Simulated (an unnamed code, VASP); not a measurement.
# InP: VASP beside the unnamed code, part 2 of 2

Aim: how closely do two programs agree when they are given the same cell, functional and k mesh? The cell is taken from a series of runs on this material, whose earlier steps may have relaxed, scaled, displaced or heated it; both programs get it as it stands.

VASP 6.6.1 and the unnamed code.

So far: Starting point; the unnamed code: zone-centre phonons, PBE.

## 3. VASP: zone-centre phonons, PBE

Level of this step: PBE; plane waves and PAW (P, In_d) (VASP).

The same cell, functional, mesh and smearing now go to VASP, with its own data sets.

Lines of VASP's logs that name or quote its potential files are left out.

Input file INCAR:

```
SYSTEM = InP
PREC = Accurate
ENCUT = 500
EDIFF = 1E-08
NELM = 120
ISMEAR = 0
SIGMA = 0.02
LREAL = .FALSE.
ALGO = Normal
GGA = PE
NBANDS = 15
LORBIT = 11
LWAVE = .FALSE.
LCHARG = .FALSE.
ISIF = 2
IBRION = 8
LASPH = .TRUE.
GGA_COMPAT = .FALSE.
EFERMI = MIDGAP
KPAR = 2
```

Input file POSCAR:

```
InP
1.0
    0.0000000000      3.0692555551      2.8838426664
    3.0692555551      0.0000000000      2.8838426664
    3.0692555551      3.0692555551      0.0000000000
P In
1 1
Direct
    0.7500000000      0.7500000000      0.7500000000
    0.0000000000      0.0000000000      0.0000000000
```

Input file KPOINTS:

```
Automatic mesh
0
Gamma
20 20 20
0 0 0
```

The projector-augmented-wave data sets are P and In_d (PBE family, release 64).

Launch:

```console
$ mpirun -np 2 vasp_std
```

Numbers of over 12 decimals in the logs are rounded to 6 here.

Output:

```text
[banner, memory and clock lines left out]
running    2 mpi-ranks, on    1 nodes
 distrk:  each k-point on    1 cores,    2 groups
 distr:  one band on    1 cores,    1 groups

 POSCAR found type information on POSCAR P In
 POSCAR found :  2 types and       2 ions
 LDA part: xc-table for (Slater+PW92), standard interpolation
 POSCAR, INCAR and KPOINTS ok, starting setup
 FFT: planning ... GRIDC
 FFT: planning ... GRID_SOFT
 FFT: planning ... GRID
 WAVECAR not read
 entering main loop
       N       E                     dE             d eps       ncg     rms          rms(c)
DAV:   1     0.111447050603E+03    0.11145E+03   -0.82529E+03 19350   0.127E+03
DAV:   2    -0.925988931620E+00   -0.11237E+03   -0.10795E+03 20798   0.301E+02
DAV:   3    -0.855992552476E+01   -0.76339E+01   -0.75886E+01 25194   0.794E+01
DAV:   4    -0.876670871608E+01   -0.20678E+00   -0.20669E+00 24318   0.145E+01
DAV:   5    -0.877699172756E+01   -0.10283E-01   -0.10283E-01 29537   0.273E+00    0.502E+00
DAV:   6    -0.840459454325E+01    0.37240E+00   -0.65227E-01 30668   0.127E+01    0.304E+00
DAV:   7    -0.838357747409E+01    0.21017E-01   -0.14827E-01 26997   0.291E+00    0.118E+00
DAV:   8    -0.838420391234E+01   -0.62644E-03   -0.12994E-02 24804   0.140E+00    0.262E-01
DAV:   9    -0.838491124552E+01   -0.70733E-03   -0.15920E-03 25256   0.484E-01    0.161E-01
DAV:  10    -0.838500817323E+01   -0.96928E-04   -0.18290E-04 30048   0.121E-01    0.104E-01
DAV:  11    -0.838507872401E+01   -0.70551E-04   -0.74959E-05 23353   0.647E-02    0.164E-02
DAV:  12    -0.838508253318E+01   -0.38092E-05   -0.12946E-05 26258   0.531E-02    0.141E-02
DAV:  13    -0.838508290515E+01   -0.37196E-06   -0.98705E-07 23003   0.673E-03    0.119E-02
DAV:  14    -0.838508328858E+01   -0.38344E-06   -0.54266E-07 22646   0.626E-03    0.168E-03
DAV:  15    -0.838508323570E+01    0.52880E-07   -0.22670E-08 25497   0.108E-03    0.152E-03
DAV:  16    -0.838508323749E+01   -0.17869E-08   -0.38345E-09 17273   0.395E-04
   1 F= -.83850832E+01 E0= -.83850832E+01  d E =-.115774E-08
 Linear response reoptimize wavefunctions to high precision
DAV:   1    -0.838508324502E+01   -0.75293E-08   -0.81431E-10 17456   0.259E-04
DAV:   2    -0.838508324504E+01   -0.15461E-10   -0.11179E-10 12786   0.909E-05
 Linear response DOF=           4
 Linear response progress:
  Degree of freedom:   1/  4
       N       E                     dE             d eps       ncg     rms          rms(c)
RMM:   1    -0.503434266882E-01   -0.50343E-01    0.37867E-02132367   0.168E+00
RMM:   2    -0.482824783254E-01    0.20609E-02   -0.43787E-04102805   0.590E-01    0.139E-01
RMM:   3    -0.488669082035E-01   -0.58443E-03   -0.13284E-03118353   0.250E-01    0.560E-02
RMM:   4    -0.491819615542E-01   -0.31505E-03   -0.17986E-04119385   0.993E-02    0.179E-02
RMM:   5    -0.492230573784E-01   -0.41096E-04   -0.12782E-05123690   0.290E-02    0.113E-02
RMM:   6    -0.492184820088E-01    0.45754E-05   -0.38593E-06117467   0.123E-02    0.357E-03
RMM:   7    -0.492204194455E-01   -0.19374E-05   -0.36737E-07119264   0.479E-03    0.173E-03
RMM:   8    -0.492237367546E-01   -0.33173E-05   -0.12856E-07117591   0.173E-03    0.354E-04
RMM:   9    -0.492234529275E-01    0.28383E-06    0.66587E-08132811   0.632E-04    0.306E-04
RMM:  10    -0.492234167081E-01    0.36219E-07   -0.44045E-08115044   0.250E-04    0.741E-05
RMM:  11    -0.492236100685E-01   -0.19336E-06    0.22400E-08132666   0.116E-04    0.566E-05
RMM:  12    -0.492236133136E-01   -0.32451E-08    0.81784E-08135112   0.456E-05    0.455E-05
 first order change of Fermi-energy   0.12412E-03
 force on displaced ion       1 direction 1 :  -6.696   0.000   0.000
 Linear response progress:
  Degree of freedom:   2/  4
       N       E                     dE             d eps       ncg     rms          rms(c)
RMM:   1    -0.499605016407E-01   -0.49961E-01    0.35547E-02 73004   0.164E+00
RMM:   2    -0.480924843805E-01    0.18680E-02   -0.77154E-04 57533   0.571E-01    0.130E-01
RMM:   3    -0.485924946244E-01   -0.50001E-03   -0.12310E-03 65571   0.236E-01    0.522E-02
RMM:   4    -0.488717001307E-01   -0.27921E-03   -0.15581E-04 65251   0.911E-02    0.174E-02
RMM:   5    -0.489255071960E-01   -0.53807E-04   -0.12998E-05 66763   0.292E-02    0.100E-02
RMM:   6    -0.489217490541E-01    0.37581E-05   -0.32044E-06 64211   0.112E-02    0.373E-03
RMM:   7    -0.489221161446E-01   -0.36709E-06   -0.34210E-07 65417   0.439E-03    0.128E-03
RMM:   8    -0.489247874327E-01   -0.26713E-05   -0.90993E-08 66590   0.156E-03    0.308E-04
RMM:   9    -0.489246949079E-01    0.92525E-07    0.28052E-07 72824   0.536E-04    0.202E-04
RMM:  10    -0.489246797480E-01    0.15160E-07   -0.25459E-09 66880   0.212E-04    0.701E-05
RMM:  11    -0.489247995819E-01   -0.11983E-06    0.29041E-08 71520   0.962E-05    0.349E-05
RMM:  12    -0.489248002047E-01   -0.62281E-09    0.27276E-08 74662   0.374E-05    0.358E-05
 first order change of Fermi-energy   0.99646E-03
 force on displaced ion       1 direction 3 :   0.000   0.000  -6.494
 Linear response progress:
  Degree of freedom:   3/  4
       N       E                     dE             d eps       ncg     rms          rms(c)
RMM:   1    -0.233018484208E+00   -0.23302E+00   -0.10339E-01 85254   0.488E+00
RMM:   2    -0.235489592546E+00   -0.24711E-02   -0.12977E-02108018   0.103E+00    0.903E-02
RMM:   3    -0.235333030820E+00    0.15656E-03   -0.15425E-03119606   0.318E-01    0.456E-02
RMM:   4    -0.235040652897E+00    0.29238E-03   -0.14948E-04121560   0.111E-01    0.268E-02
RMM:   5    -0.234929191288E+00    0.11146E-03   -0.26612E-05122386   0.415E-02    0.876E-03
RMM:   6    -0.234906746839E+00    0.22444E-04   -0.30940E-06123803   0.146E-02    0.223E-03
RMM:   7    -0.234919212108E+00   -0.12465E-04   -0.27685E-07127988   0.435E-03    0.108E-03
RMM:   8    -0.234920815927E+00   -0.16038E-05    0.60464E-07123945   0.179E-03    0.315E-04
RMM:   9    -0.234920728804E+00    0.87123E-07   -0.85804E-08133273   0.764E-04    0.876E-05
RMM:  10    -0.234920596660E+00    0.13214E-06    0.30080E-07132446   0.340E-04    0.496E-05
RMM:  11    -0.234920766701E+00   -0.17004E-06    0.20673E-07132309   0.165E-04    0.236E-05
RMM:  12    -0.234920790315E+00   -0.23614E-07    0.15448E-07131921   0.897E-05    0.260E-05
RMM:  13    -0.234920830588E+00   -0.40273E-07    0.92247E-08122082   0.552E-05    0.173E-05
RMM:  14    -0.234920829451E+00    0.11367E-08    0.39052E-08138985   0.317E-05    0.134E-05
 first order change of Fermi-energy  -0.19803E-04
 force on displaced ion       2 direction 1 :  -6.676   0.000  -0.000
 Linear response progress:
  Degree of freedom:   4/  4
       N       E                     dE             d eps       ncg     rms          rms(c)
RMM:   1    -0.232596346116E+00   -0.23260E+00   -0.95295E-02 47063   0.493E+00
RMM:   2    -0.235200563705E+00   -0.26042E-02   -0.12426E-02 59316   0.101E+00    0.861E-02
RMM:   3    -0.235018533101E+00    0.18203E-03   -0.14662E-03 66400   0.309E-01    0.420E-02
RMM:   4    -0.234706493253E+00    0.31204E-03   -0.13590E-04 67021   0.104E-01    0.245E-02
RMM:   5    -0.234574834292E+00    0.13166E-03   -0.24056E-05 67343   0.397E-02    0.837E-03
RMM:   6    -0.234546363141E+00    0.28471E-04   -0.31784E-06 67388   0.138E-02    0.215E-03
RMM:   7    -0.234560402181E+00   -0.14039E-04   -0.40853E-07 70213   0.402E-03    0.985E-04
RMM:   8    -0.234561719638E+00   -0.13175E-05   -0.72052E-08 68084   0.164E-03    0.326E-04
RMM:   9    -0.234561843758E+00   -0.12412E-06   -0.46647E-08 73287   0.685E-04    0.140E-04
RMM:  10    -0.234561378787E+00    0.46497E-06    0.13554E-07 70833   0.293E-04    0.958E-05
RMM:  11    -0.234561529586E+00   -0.15080E-06    0.11252E-07 69203   0.153E-04    0.476E-05
RMM:  12    -0.234561525617E+00    0.39691E-08    0.59360E-08 78967   0.778E-05    0.787E-05
 first order change of Fermi-energy  -0.11177E-04
 force on displaced ion       2 direction 3 :   0.000   0.000  -6.456
 Linear response finished
```

Hardware: 2 MPI ranks of Intel Xeon 6975P-C (Granite Rapids), shared host.

From OUTCAR (step 3):

```text
ion  position               nearest neighbor table
   1  0.750  0.750  0.750-   2 2.61   2 2.61   2 2.61   2 2.61
   2  0.000  0.000  0.000-   1 2.61   1 2.61   1 2.61   1 2.61

  LATTYP: Found a body centered tetragonal cell.
 ALAT       =     4.3405828324
 C/A-ratio  =     1.3287813078

 Subroutine GETGRP returns: Found  8 space group operations
 (whereof  8 operations were pure point group operations)

The static configuration has the point symmetry D_2d.

 Found    641 irreducible k-points:

   k-points           NKPTS =    641   k-points in BZ     NKDIM =    641   number of bands    NBANDS=     15

   dimension x,y,z NGX =    32 NGY =   32 NGZ =   32
   dimension x,y,z NGXF=    64 NGYF=   64 NGZF=   64

   ENCUT  =  500.0 eV  36.75 Ry    6.06 a.u.   7.68  7.68  7.91*2*pi/ulx,y,z

   NELECT =      18.0000    total number of electrons

 k-points in reciprocal lattice and weights: Automatic mesh
   0.00000000  0.00000000  0.00000000       0.000
   0.05000000  0.00000000  0.00000000       0.001
   0.10000000 -0.00000000  0.00000000       0.001
   0.15000000 -0.00000000  0.00000000       0.001
   0.20000000 -0.00000000  0.00000000       0.001
   0.25000000  0.00000000  0.00000000       0.001
   0.30000000 -0.00000000  0.00000000       0.001
   0.35000000 -0.00000000  0.00000000       0.001
   0.40000000  0.00000000  0.00000000       0.001
[...]
-0.30000000  0.20000000  0.50000000       0.001
  -0.25000000  0.25000000  0.50000000       0.000

 average (electrostatic) potential at core
       1 -83.4851       2 -96.3758

  Total       -0.7954618     -0.7954618     -0.0146087      0.0000000      0.0000000      0.0000000
  in kB      -23.4564469    -23.4564469     -0.4307788      0.0000000      0.0000000      0.0000000
  external PRESSURE =     -15.7812242 kB  Pullay stress =       0.0000000 kB

  energy-cutoff  :      500.00
  volume of cell :       54.33
      direct lattice vectors                 reciprocal lattice vectors
     0.000000000  3.069255555  2.883842666    -0.162905953  0.162905953  0.173379778
     3.069255555  0.000000000  2.883842666     0.162905953 -0.162905953  0.173379778
     3.069255555  3.069255555  0.000000000     0.162905953  0.162905953 -0.173379778

 POSITION                                       TOTAL-FORCE (eV/Angst)
 -----------------------------------------------------------------------------------
      4.60388      4.60388      4.32576        -0.000000     -0.000000      0.000000
      0.00000      0.00000      0.00000         0.000000      0.000000     -0.000000
 -----------------------------------------------------------------------------------
    total drift:                                0.000000      0.000000      0.000000

 Eigenvectors and eigenvalues of the dynamical matrix
 ----------------------------------------------------

   1 f  =    8.188168 THz    51.447776 2PiTHz  273.127882 cm-1    33.863526 meV
             X         Y         Z           dx          dy          dz
      4.603883  4.603883  4.325764     0.000000   -0.887718    0.000000
      0.000000  0.000000  0.000000    -0.000000    0.460388   -0.000000

   2 f  =    8.188168 THz    51.447776 2PiTHz  273.127882 cm-1    33.863526 meV
             X         Y         Z           dx          dy          dz
      4.603883  4.603883  4.325764     0.887718    0.000000   -0.000000
      0.000000  0.000000  0.000000    -0.460388   -0.000000    0.000000

   3 f  =    8.061456 THz    50.651619 2PiTHz  268.901215 cm-1    33.339487 meV
             X         Y         Z           dx          dy          dz
      4.603883  4.603883  4.325764     0.000000   -0.000000   -0.887994
      0.000000  0.000000  0.000000    -0.000000    0.000000    0.459855

   4 f/i=    0.004943 THz     0.031059 2PiTHz    0.164885 cm-1     0.020443 meV
             X         Y         Z           dx          dy          dz
      4.603883  4.603883  4.325764    -0.049482    0.457721    0.000000
      0.000000  0.000000  0.000000    -0.095412    0.882576    0.000000

   5 f/i=    0.004943 THz     0.031059 2PiTHz    0.164885 cm-1     0.020443 meV
             X         Y         Z           dx          dy          dz
      4.603883  4.603883  4.325764    -0.457721   -0.049482   -0.000000
      0.000000  0.000000  0.000000    -0.882576   -0.095412   -0.000000

   6 f/i=    0.009707 THz     0.060988 2PiTHz    0.323777 cm-1     0.040143 meV
             X         Y         Z           dx          dy          dz
      4.603883  4.603883  4.325764    -0.000000   -0.000000    0.459855
      0.000000  0.000000  0.000000    -0.000000   -0.000000    0.887994

 ELASTIC MODULI CONTR FROM IONIC RELAXATION (kBar)
 Direction    XX          YY          ZZ          XY          YZ          ZX
 --------------------------------------------------------------------------------
 XX           0.0000      0.0000      0.0000      0.0000      0.0000      0.0000
 YY           0.0000      0.0000      0.0000      0.0000      0.0000      0.0000
 ZZ           0.0000      0.0000      0.0000      0.0000      0.0000      0.0000
 XY           0.0000      0.0000      0.0000   -137.2712      0.0000     -0.0000
 YZ           0.0000      0.0000      0.0000      0.0000   -143.2890     -0.0000
 ZX           0.0000      0.0000      0.0000     -0.0000     -0.0000   -121.8252
 --------------------------------------------------------------------------------
```

## 4. Comparison

Known differences besides the potentials themselves: the cutoff is 420 eV in the unnamed code and 500 eV in VASP. Total energies have different zeros and are not compared.

Compared:

```tsv
quantity	unnamed code	VASP	difference
optical mode 1 (cm⁻¹)	270.0	268.9	+0.41 %
optical mode 2 to 3 (cm⁻¹)	274.3	273.1	+0.43 %
```

Modes are paired by rising frequency, not by their patterns, so a pair may set unlike modes beside each other; they are those without the splitting of longitudinal modes.

## 5. Summary of results

```json
{"r.m.s. difference of the optical zone-centre modes, each program's sorted by frequency (zone-centre phonons, PBE)": "1.2 cm⁻¹"}
```

**Reading.** The r.m.s. difference of the optical zone-centre modes, each program's sorted by frequency is 1.2 cm⁻¹ (zone-centre phonons, PBE). Such differences can come from data sets, numerical settings and the points named under the comparisons, not from the functional's error against experiment.

[Lines on the potential files, build, host, timing and source positions are cut from VASP's logs without a mark.]

[Logs are printed without paths, hosts, clocks, repeated set-up lines and the standing remarks that a program may print on its own settings, such as how far it seeks lower states.]

[Hosts, paths, dates, database ids (printed as entryN), source tags and the programs' standing remarks are cut or masked in the printed files.]

[VASP runs that did not converge can be left out without a line of their own.]
